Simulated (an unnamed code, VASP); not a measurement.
# CuSe in two plane-wave programs

Aim: how closely do two programs agree when they are given the same cell, functional and k mesh? The structure shown is the start of the unnamed-code relaxation below; VASP solves that cell, so the two are compared at the walk's first step.

Main program and level: unnamed code; plane waves, with VASP 6.6.1 beside it; revPBE.

### 1. The starting structure

The cell holds 4 atoms: 2 Se and 2 Cu. Its edges and angles: a = 3.846 Å, b = 2.966 Å, c = 31.089 Å, α = 90.0°, β = 90.0°, γ = 90.0°. Vacuum lies along c. The height across the vacuum is the one that the program set for its solve, not the one typed.

### 2. The unnamed code: relaxation, revPBE

The unnamed code runs on its default PAW (the set named soft_2) files.

The two programs are compared at the cell with which this relaxation starts, whose forces are those of its first step.

Contents of input.yaml:

```yaml
crystal:
  lattice:
    - [3.84648, 0.0, 0.0]
    - [0.0, 2.9657, 0.0]
    - [0.0, 0.0, 19.8772744]
  atoms:
    - { symbol: Se, position: [0.0, 0.0, 0.40832149] }
    - { symbol: Se, position: [0.5, 0.5, 0.59167851] }
    - { symbol: Cu, position: [0.5, 0.0, 0.48444064] }
    - { symbol: Cu, position: [0.0, 0.5, 0.51555936] }
  periodic: [true, true, false]
kpoints:
  mp_grid: { grid: [6, 8, 1] }
scf:
  occupations: { method: fermi_dirac, width: 0.05 }
hamiltonian:
  xc: revpbe
output:
  forces: true
  stress: true
  write_density: true
  write_potential: true
  elf: true
  volumetric_format: npy
relax:
  f_tol: 0.02
  max_steps: 50
  cell: {}
```

Command:

```console
$ dft run input.yaml --threads 1 --pin off --max-ram 4096MiB --backend cpu --events-out ev --progress --plain --runs-dir out
```

Numbers of over 12 decimals in the logs are rounded to 6 here.

What it wrote:

```text
Warning: crystal.periodic: the lattice vector that does not repeat stood 0.000° off the slab's normal, 19.877 Å along it as the deck builds it. The run solves the slab on a vector along the normal, 31.089 Å long, with every atom where it was (on the deck's vector they left 16.23 Å outside them, and the widest stretch free of ions among them is 1.51 Å). A fractional position that the run reports is one of the run's ce [...]
crystal.periodic: the lattice vector that does not repeat stood 0.000° off the slab's normal, 19.877 Å along it as the deck builds it. The run solves the slab on a vector along the normal, 31.089 Å long, with every atom where it was (on the deck's vector they left 16.23 Å outside them, and the widest stretch free of ions among them is 1.51 Å). A fractional position that the run reports is one of the run's cell, which [...]
Engine: dft, aarch64-unknown-linux-gnu
Pseudopotentials: kind: paw
Pseudopotential: Se, paw, valence charge 16, recommended cutoff 420 eV (normal), Se.paw
Pseudopotential: Cu, paw, valence charge 19, recommended cutoff 420 eV (normal), Cu.paw
Functional definition: revPBE
  parameter kappa = 1.245
  parameter beta = 0.066725
  exchange = pbe_x(kappa = kappa, mu = beta*pi^2/3)
  correlation = pbe_c(beta = beta)
Crystal: 4 atoms, lattice volume = 354.651 Å³
Basis set: ecut = 420 eV, 6867 PW (Γ), exchange–correlation on 54×40×432 points (8 copies of the dense FFT grid, shifted against one another)
Bands: 42, of which v1, the nominal top of the filled ones, is band 35 counted from 1 (34 counted from 0)
Symmetry: 8 space group operations
Space group: Pmmn (ITA 59), of the structure as read, at distance tolerance 7.1e-5 Å
k-points: 20 of 48
Non-local potential: Se, projectors of the file, l = 0: 2, l = 1: 2, l = 2: 3, l = 3: 1
Non-local potential: Cu, projectors of the file, l = 0: 3, l = 1: 2, l = 2: 3, l = 3: 1
PAW form: soft (Blöchl's): semilocal exchange-correlation on the pseudo side does not see the compensation charge
PAW frozen core: Se, regenerated for the run's functional, and the local potential with it (the file was generated under x = pbe(κ = 0.804, μ = 0.219515), c = pbe(β = 0.066725))
PAW frozen core: Cu, regenerated for the run's functional, and the local potential with it (the file was generated under x = pbe(κ = 0.804, μ = 0.219515), c = pbe(β = 0.066725))
PAW one-centre angular grid: Se, 590 points (default); XC on 64 Gauss nodes
PAW one-centre angular grid: Cu, 590 points (default); XC on 64 Gauss nodes
Initial density: superposition of atomic densities (neutral atoms: chi_scale 0, normalization atom), corrected by the library's trained network
Initial wavefunctions: pseudopotential atomic-orbital guess
[...]
SCF iter   4: F=—  HF=-24204.890778 eV  |F-HF|=—  |Δ(HF+E_count)|=   3.54e-4  Δρ=3.10e-5  dr2=2.79e-6  ethr=4.50e-9  ⟨swp⟩=3.2  Hψ=1819  notcnv=0  defer=13
SCF iter   5: F=—  HF=-24204.890813 eV  |F-HF|=—  |Δ(HF+E_count)|=   3.46e-5  Δρ=4.43e-6  dr2=3.63e-8  ethr=3.98e-9  ⟨swp⟩=2.5  Hψ=1291  notcnv=0  defer=13
SCF iter   6: F=—  HF=-24204.890821 eV  |F-HF|=—  |Δ(HF+E_count)|=   8.29e-6  Δρ=7.51e-7  dr2=5.30e-9  ethr=5.19e-11  ⟨swp⟩=3.4  Hψ=1701  notcnv=0  defer=13
SCF iter   7: F=—  HF=-24204.890821 eV  |F-HF|=—  |Δ(HF+E_count)|=   1.99e-7  Δρ=2.37e-7  dr2=3.45e-10  ethr=7.57e-12  ⟨swp⟩=2.9  Hψ=1391  notcnv=0  defer=13
SCF iter   8: F=—  HF=-24204.890821 eV  |F-HF|=—  |Δ(HF+E_count)|=   1.68e-8  Δρ=1.53e-7  dr2=7.95e-11  ethr=1.00e-12  ⟨swp⟩=2.2  Hψ=1192  notcnv=0  defer=13
iter 9 met the thresholds in force, and the SCF goes on: an eigenvalue changes by 1.59 meV, over its tolerance of 1.02 meV (output.eigenvalues, Limitations)
SCF iter   9: F=-24204.890821 eV  HF=-24204.890821 eV  |F-HF|=1.25e-9  |Δ(HF+E_count)|=   1.24e-9  Δρ=6.17e-8  dr2=1.17e-11  ethr=1.00e-12  ⟨swp⟩=15.8  Hψ=5595  notcnv=0
iter 10 met the thresholds in force, and the SCF goes on: an eigenvalue changes by 2.38 meV, over its tolerance of 1.01 meV (output.eigenvalues, Limitations)
SCF iter  10: F=-24204.890821 eV  HF=-24204.890821 eV  |F-HF|=1.93e-9  |Δ(HF+E_count)|=  9.57e-10  Δρ=1.88e-8  dr2=8.58e-13  ethr=1.00e-12  ⟨swp⟩=7.3  Hψ=4481  notcnv=0
Mixer restart at iter 10: flushing history
SCF iter  11: F=-24204.890821 eV  HF=-24204.890821 eV  |F-HF|=5.82e-11  |Δ(HF+E_count)|=   2.49e-9  Δρ=8.11e-8  dr2=2.21e-11  ethr=1.00e-12  ⟨swp⟩=1.0  Hψ=812  notcnv=0  κ⁻¹=1.0e0(r=1)
SCF iter  12: F=-24204.890821 eV  HF=-24204.890821 eV  |F-HF|=4.73e-11  |Δ(HF+E_count)|=  7.64e-11  Δρ=8.44e-9  dr2=2.11e-13  ethr=1.00e-12  ⟨swp⟩=7.2  Hψ=4296  notcnv=0
SCF 7 converged in 12 iterations: F = -24204.890821 eV  dr2 = 2.11e-13
relax step   7: F+E_penalty+E_count = -24204.89082128 eV  Δ(F+E_penalty+E_count) = -3.723e-4 eV  max|allowed force component| = 2.580e-3 eV/Å  Δτ_max = 0.0000 Å  P = -0.028 N/m  Ω = 360.080 Å³  fix = [c, alpha, beta]  reactions: c +0.000 N/m  stress off target by 3.33e-2 N/m on what of the cell is left free  SCF on the basis re-selected at this cell (its energy is not comparable with the rows above)  (12 SCF iters)
basis re-selected at this cell: Δ(F+E_penalty+E_count) = -3.723e-4 eV, ΔP = -0.008 N/m vs the last step (what re-selecting the basis moved, of the pressure what is left beyond the Pulay correction that the steps carried, after the strain that the cell walked since its last selection, with what the two solves' SCF thresholds leave and, on support functions, any second-order correction that the steps lacked; it is no m [...]
WARN: The output density's exchange-correlation potential varies sharply where the density is thin. Do not read a vacuum level from v_tot or v_xc, or from such a field of the output density. On a cell that repeats whose density bears no net charge and no dipole along the vacuum's axis use v_es (v_loc + v_h of the components); under efield.dipole_correction with no amplitude use v_es + v_field, which holds any externa [...]
SCF converged after 12 iterations
an eigenvalue changed by more than its tolerance at an iteration that met the thresholds in force, so the SCF went on 2 times, its first undamped step at iteration 10: the last check found none over its tolerance
Free energy (F): -24204.890821 eV
Harris-Foulkes:  -24204.890821 eV  (|F-HF|=4.73e-11)
Internal energy: -24204.873309 eV  (E = F + TS)
E sigma→0 (E₀):  -24204.882065 eV
Entropy (-TS):   -0.017512 eV (-4.378 meV/atom)
Fermi energy:    -5.065635 eV
--- Per-component energies (eV) ---
  E_band       = -2727.969240
  E_kinetic    = 832.230836
  E_local      = -252221.946092  (includes V_loc(G=0)·N_el)
  E_nonlocal   = -400.987750
  E_hartree    = 124984.002179
  E_xc         = -384.636121
  E_vxc        = -422.880591  (∫ρ·V_xc dr)
  E_paw        = -7174.642087  (= ΣΔE_a)
  E_vpaw       = -482.389352  (= ΣTr[D̂ρ^β])
  E_aug_tail   = -0.000594  (compensation charges beyond the density's cutoff)
  E_ewald      = 110161.561086
  E_core_change = -0.454765  (= ΣΔE_core)
  E_smearing   = -0.017512  (= −TS)
  E_closure    = 0.000000  (closes the sum)
  Σ components = -24204.890821   (vs F -24204.890821, Δ=0.00e0)
--- Forces (eV/Å), atoms counted from 1 ---
  atom   1  Se     0.00000000    -0.00000000     0.00258033
  atom   2  Se     0.00000000     0.00000000    -0.00258033
  atom   3  Cu    -0.00000000     0.00000000     0.00015776
  atom   4  Cu    -0.00000000     0.00000000    -0.00015776
  max |Σ_I F_I| component: 1.28e-28 eV/Å
--- 2D stress c σ (N/m, compression-positive) ---
       -0.033326       0.000000       0.000000
        0.000000      -0.022628       0.000000
        0.000000       0.000000       0.000000
  P = ½ c Tr σ = -0.0280 N/m
--- Band table (eV; the first three rows and the last of 20) ---
  k-point 0: bands = [... 31 lower, -6.5199, -6.1615, -5.0183, -3.2544, -2.8497, -2.3204, -2.2217, -0.4410, ... 3 higher]
  k-point 1: bands = [... 31 lower, -6.2312, -6.0199, -4.9456, -4.3929, -3.8621, -2.9520, -2.1139, -0.1792, ... 3 higher]
  k-point 2: bands = [... 31 lower, -6.4594, -5.7995, -5.7063, -5.6078, -4.7530, -2.4922, -1.4917, 0.4258, ... 3 higher]
  k-point 19: bands = [... 31 lower, -6.7359, -6.4044, -6.4044, -6.1300, -6.1300, -1.7462, -1.7462, -0.6276, ... 3 higher]
  the weakly bound empty levels are not read free of the cell's end (no_gap_told)
--- Relaxed structure (6 steps of the walk, 6 accepted, 1 SCFs on fresh bases) ---
  F+E_penalty+E_count = -24204.89082128 eV   max|allowed force component| = 2.580e-3 eV/Å   (the final SCF, on the basis selected at the relaxed cell)
  cell:  # Å, volume = 360.0802 Å³
    - [3.998713, 0.0, 0.0]
    - [0.0, 2.896466, 0.0]
    - [0.0, 0.0, 31.089276]
  atoms:
    - { symbol: Se, position: [0.0, 0.0, 0.260661] }
    - { symbol: Se, position: [0.500000, 0.500000, 0.378701] }
    - { symbol: Cu, position: [0.500000, 0.0, 0.305527] }
    - { symbol: Cu, position: [0.0, 0.500000, 0.333834] }
```

Elapsed: 2 min, on 1 thread of Arm Neoverse V2, shared host; peak memory 0.64 GiB.

Reading the cycles: dr2 is the Hartree energy of the density residual (eV), the measure of convergence; HF is the Harris–Foulkes estimate of the energy, which meets the free energy F at convergence.

### 3. VASP: single point, revPBE, start cell

The same cell, functional, mesh and smearing now go to VASP, with its own data sets.

Lines of VASP's logs that name or quote its potential files are left out.

Contents of INCAR:

```
SYSTEM = CuSe
PREC = Accurate
ENCUT = 520
EDIFF = 1E-06
NELM = 120
ISMEAR = -1
SIGMA = 0.05
LREAL = .FALSE.
ALGO = Normal
GGA = RE
NBANDS = 23
LASPH = .TRUE.
LORBIT = 11
LWAVE = .FALSE.
LCHARG = .FALSE.
ISIF = 2
LDIPOL = .TRUE.
IDIPOL = 3
DIPOL = 0.5 0.5 0.32
LVHAR = .TRUE.
GGA_COMPAT = .FALSE.
NELMDL = -8
```

Contents of POSCAR:

```
CuSe
1.0
    3.8464800000      0.0000000000      0.0000000000
    0.0000000000      2.9657000000      0.0000000000
    0.0000000000      0.0000000000     31.0892760000
Se Cu
2 2
Direct
    0.0000000000      0.0000000000      0.2610648765
    0.5000000000      0.5000000000      0.3782962331
    0.5000000000      0.0000000000      0.3097325264
    0.0000000000      0.5000000000      0.3296286153
```

Contents of KPOINTS:

```
Automatic mesh
0
Gamma
6 8 1
0 0 0
```

Potentials, in the order of the species: Se and Cu (PBE family, release 64).

Command:

```console
$ mpirun -np 1 vasp_std
```

What it wrote:

```text
[banner, memory and clock lines left out]
running    1 mpi-ranks, on    1 nodes
 distrk:  each k-point on    1 cores,    1 groups
 distr:  one band on    1 cores,    1 groups

 POSCAR found type information on POSCAR SeCu
 POSCAR found :  2 types and       4 ions
|                                                                             |
|               ----> ADVICE to this user running VASP <----                  |
|                                                                             |
|     You enforced a specific xc type in the INCAR file but a different       |
|     [... a line on the potential file left out ...]
|     I HOPE YOU KNOW WHAT YOU ARE DOING!                                     |
|                                                                             |

 LDA part: xc-table for (Slater+PW92), standard interpolation
 POSCAR, INCAR and KPOINTS ok, starting setup
 FFT: planning ... GRIDC
 FFT: planning ... GRID_SOFT
 FFT: planning ... GRID
 WAVECAR not read
 entering main loop
       N       E                     dE             d eps       ncg     rms          rms(c)
DAV:   1     0.272898663671E+03    0.27290E+03   -0.11488E+04   920   0.115E+03
DAV:   2     0.174114580690E+02   -0.25549E+03   -0.23544E+03  1039   0.278E+02
DAV:   3    -0.135384992574E+02   -0.30950E+02   -0.30216E+02  1363   0.108E+02
DAV:   4    -0.151777951644E+02   -0.16393E+01   -0.15546E+01  1254   0.303E+01
DAV:   5    -0.152282505461E+02   -0.50455E-01   -0.50092E-01  1273   0.486E+00
DAV:   6    -0.152304039665E+02   -0.21534E-02   -0.21513E-02  1224   0.948E-01
DAV:   7    -0.152304933292E+02   -0.89363E-04   -0.89361E-04  1303   0.153E-01
DAV:   8    -0.152304951677E+02   -0.18385E-05   -0.18384E-05  1016   0.201E-02    0.128E+01
DAV:   9    -0.161229801129E+02   -0.89248E+00   -0.31636E+01  1216   0.155E+02    0.101E+01
DAV:  10    -0.134602549873E+02    0.26627E+01   -0.89238E+00  1138   0.906E+01    0.259E+00
DAV:  11    -0.135565999306E+02   -0.96345E-01   -0.21635E+00  1481   0.353E+01    0.299E+00
DAV:  12    -0.134398611195E+02    0.11674E+00   -0.88497E-01  1257   0.259E+01    0.692E-01
DAV:  13    -0.134385563143E+02    0.13048E-02   -0.61057E-02  1356   0.616E+00    0.314E-01
DAV:  14    -0.134375280963E+02    0.10282E-02   -0.48679E-03  1457   0.110E+00    0.212E-01
[...]
DAV:  19    -0.134362603478E+02   -0.10298E-03   -0.42679E-05  1364   0.168E-01    0.139E-02
DAV:  20    -0.134363965359E+02   -0.13619E-03   -0.27215E-05  1212   0.416E-02    0.990E-03
DAV:  21    -0.134364144430E+02   -0.17907E-04   -0.91762E-07   925   0.155E-02    0.658E-03
DAV:  22    -0.134364471164E+02   -0.32673E-04   -0.52400E-06  1087   0.159E-02    0.173E-03
DAV:  23    -0.134364517339E+02   -0.46175E-05   -0.39259E-07   859   0.157E-02    0.214E-03
DAV:  24    -0.134364581762E+02   -0.64423E-05   -0.26920E-07   684   0.133E-02    0.112E-03
DAV:  25    -0.134364631162E+02   -0.49400E-05   -0.49647E-07   751   0.104E-02    0.124E-03
DAV:  26    -0.134364640366E+02   -0.92043E-06   -0.30902E-07   768   0.167E-02
   1 F= -.13436464E+02 E0= -.13429843E+02  d E =-.132425E-01
```

Hardware: 1 MPI rank of Intel Xeon Platinum 8488C (Sapphire Rapids), shared host.

OUTCAR, selected parts (step 3):

```text
ion  position               nearest neighbor table
   1  0.000  0.000  0.261-   3 2.45   3 2.45   4 2.60   4 2.60
   2  0.500  0.500  0.378-   4 2.45   4 2.45   3 2.60   3 2.60
   3  0.500  0.000  0.310-   1 2.45   1 2.45   4 2.51   4 2.51   4 2.51   4 2.51   2 2.60   2 2.60

  LATTYP: Found a simple orthorhombic cell.
 ALAT       =     2.9657000000
 B/A-ratio  =     1.2969889065
 C/A-ratio  =    10.4829470277

 Subroutine GETGRP returns: Found  8 space group operations
 (whereof  4 operations were pure point group operations)

The static configuration has the point symmetry C_2v.
 The point group associated with its full space group is D_2h.

 Found     20 irreducible k-points:

   k-points           NKPTS =     20   k-points in BZ     NKDIM =     20   number of bands    NBANDS=     23

   dimension x,y,z NGX =    30 NGY =   24 NGZ =  240
   dimension x,y,z NGXF=    60 NGYF=   48 NGZF=  480

   ENCUT  =  520.0 eV  38.22 Ry    6.18 a.u.   7.15  5.51 57.81*2*pi/ulx,y,z

   NELECT =      34.0000    total number of electrons

 k-points in reciprocal lattice and weights: Automatic mesh
   0.00000000  0.00000000  0.00000000       0.021
   0.16666667  0.00000000  0.00000000       0.042
   0.33333333  0.00000000  0.00000000       0.042
   0.50000000  0.00000000  0.00000000       0.021
   0.00000000  0.12500000  0.00000000       0.042
   0.16666667  0.12500000  0.00000000       0.083
   0.33333333  0.12500000  0.00000000       0.083
   0.50000000  0.12500000  0.00000000       0.042
   0.00000000  0.25000000  0.00000000       0.042
[...]
0.33333333  0.50000000  0.00000000       0.042
   0.50000000  0.50000000  0.00000000       0.021

 dipolmoment           0.000000      0.000000     -0.000000 electrons x Angstroem

 average (electrostatic) potential at core
       1 -61.7949       2 -61.7950       3 -74.2116       4 -74.2116

 E-fermi :  -2.9903

 k-point     1 :       0.0000    0.0000    0.0000
  band No.  band energies     occupation
    ...
     11      -5.2121      2.00000
     12      -5.0276      2.00000
     13      -4.9518      2.00000
     14      -4.3921      2.00000
     15      -4.3621      2.00000
     16      -2.8989      0.27700
     17      -1.4307      0.00000
     18      -0.9135      0.00000
     19      -0.5979      0.00000
     20       0.4239      0.00000
    ...

 k-point     2 :       0.1667    0.0000    0.0000
  band No.  band energies     occupation
    ...
     12      -5.3153      2.00000
     13      -5.1258      2.00000
     14      -4.4988      2.00000
     15      -4.3956      2.00000
     16      -3.6236      1.99999
     17      -1.2673      0.00000
     18      -0.5897      0.00000
     19      -0.2234      0.00000
     20       0.9430      0.00000
     21       1.7248      0.00000
    ...

 k-point     3 :       0.3333    0.0000    0.0000
  band No.  band energies     occupation
    ...
     12      -5.2809      2.00000
     13      -5.0538      2.00000
     14      -4.8352      2.00000
     15      -4.7149      2.00000
     16      -4.2838      2.00000
     17      -0.9422      0.00000
     18      -0.5953      0.00000
     19       0.1361      0.00000
     20       0.3707      0.00000
     21       2.5137      0.00000
    ...

  Total        2.7112956      0.4172548      0.8792499      0.0000000      0.0000000      0.0000000
  in kB       12.2485914      1.8849967      3.9721133      0.0000000      0.0000000      0.0000000
  external PRESSURE =       6.0352338 kB  Pullay stress =       0.0000000 kB

  energy-cutoff  :      520.00
  volume of cell :      354.65
      direct lattice vectors                 reciprocal lattice vectors
     3.846480000  0.000000000  0.000000000     0.259977954  0.000000000  0.000000000
     0.000000000  2.965700000  0.000000000     0.000000000  0.337188522  0.000000000
     0.000000000  0.000000000 31.089276000     0.000000000  0.000000000  0.032165432

 POSITION                                       TOTAL-FORCE (eV/Angst)
 -----------------------------------------------------------------------------------
      0.00000      0.00000      8.11632         0.000000      0.000000     -0.188619
      1.92324      1.48285     11.76096         0.000000      0.000000      0.188619
      1.92324      0.00000      9.62936         0.000000      0.000000     -0.368602
      0.00000      1.48285     10.24791         0.000000      0.000000      0.368602
 -----------------------------------------------------------------------------------
    total drift:                                0.000000      0.000000     -0.000702

  FREE ENERGIE OF THE ION-ELECTRON SYSTEM (eV)
  ---------------------------------------------------
  free  energy   TOTEN  =       -13.4364640366 eV

  energy  without entropy=      -13.4232215211  energy(sigma->0) =      -13.42984278

 vacuum level on the upper side and lower side of the slab         2.028         2.028

 total charge
# of ion       s       p       d       tot
------------------------------------------
    1        1.490   2.197   0.050   3.736
    2        1.490   2.197   0.050   3.736
    3        0.391   0.388   9.220   9.998
    4        0.391   0.388   9.220   9.998
--------------------------------------------------
tot          3.760   5.169  18.539  27.469

[... 3 further parts left out ...]
```

This run has no spin polarisation, so a moment on Cu, if there is one, isn't seen.

### 4. Side by side

Known differences besides the potentials themselves: the unnamed code cuts the interaction across the vacuum, VASP repeats the sheet with a dipole correction (LDIPOL); the data sets hold 70 valence electrons in the unnamed code (on its default PAW (the set named soft_2) files) and 34 in VASP; the cutoff is 420 eV in the unnamed code and 520 eV in VASP; the unnamed code makes its cores anew for this functional, VASP keeps those of its PBE data sets. Total energies have different zeros and are not compared.

Forces (eV/Å; atoms numbered as in POSCAR):

| atom | unnamed code x, y, z | VASP x, y, z |
| --- | --- | --- |
| Se1 | 0.000, 0.000, -0.153 | 0.000, 0.000, -0.189 |
| Se2 | 0.000, 0.000, 0.153 | 0.000, 0.000, 0.189 |
| Cu3 | 0.000, 0.000, -0.370 | 0.000, 0.000, -0.369 |
| Cu4 | 0.000, 0.000, 0.370 | 0.000, 0.000, 0.369 |

The forces differ by 15 meV/Å r.m.s., which is 8.6 % of the r.m.s. force of 0.169 eV/Å (both taken over all components). Where the cell holds vacuum, a pressure given here is an average over it and none of the material.

### 5. Summary of results

```json
{
 "r.m.s. force difference (single point, revPBE, start cell)": "15 meV/Å"
}
```

What this shows: The r.m.s. force difference is 15 meV/Å (single point, revPBE, start cell), beyond the 12 meV/Å picked in this series as the mark of a large difference. The data sets hold unlike numbers of valence electrons (70 in the unnamed code and 34 in VASP), so part of the differences may come from the potentials. What causes the difference of the single point, revPBE, start cell pair stays open here. Such differences can come from data sets, numerical settings and the points named under the comparisons, not from the functional's error against experiment.

[Lines on the potential files, build, host, timing and source positions are cut from VASP's logs without a mark.]

[Logs are printed without paths, hosts, clocks, repeated set-up lines and the standing remarks that a program may print on its own settings, such as how far it seeks lower states.]

[Hosts, paths, dates, database ids (printed as entryN), source tags and the programs' standing remarks are cut or masked in the printed files.]

[VASP runs that did not converge can be left out without a line of their own.]
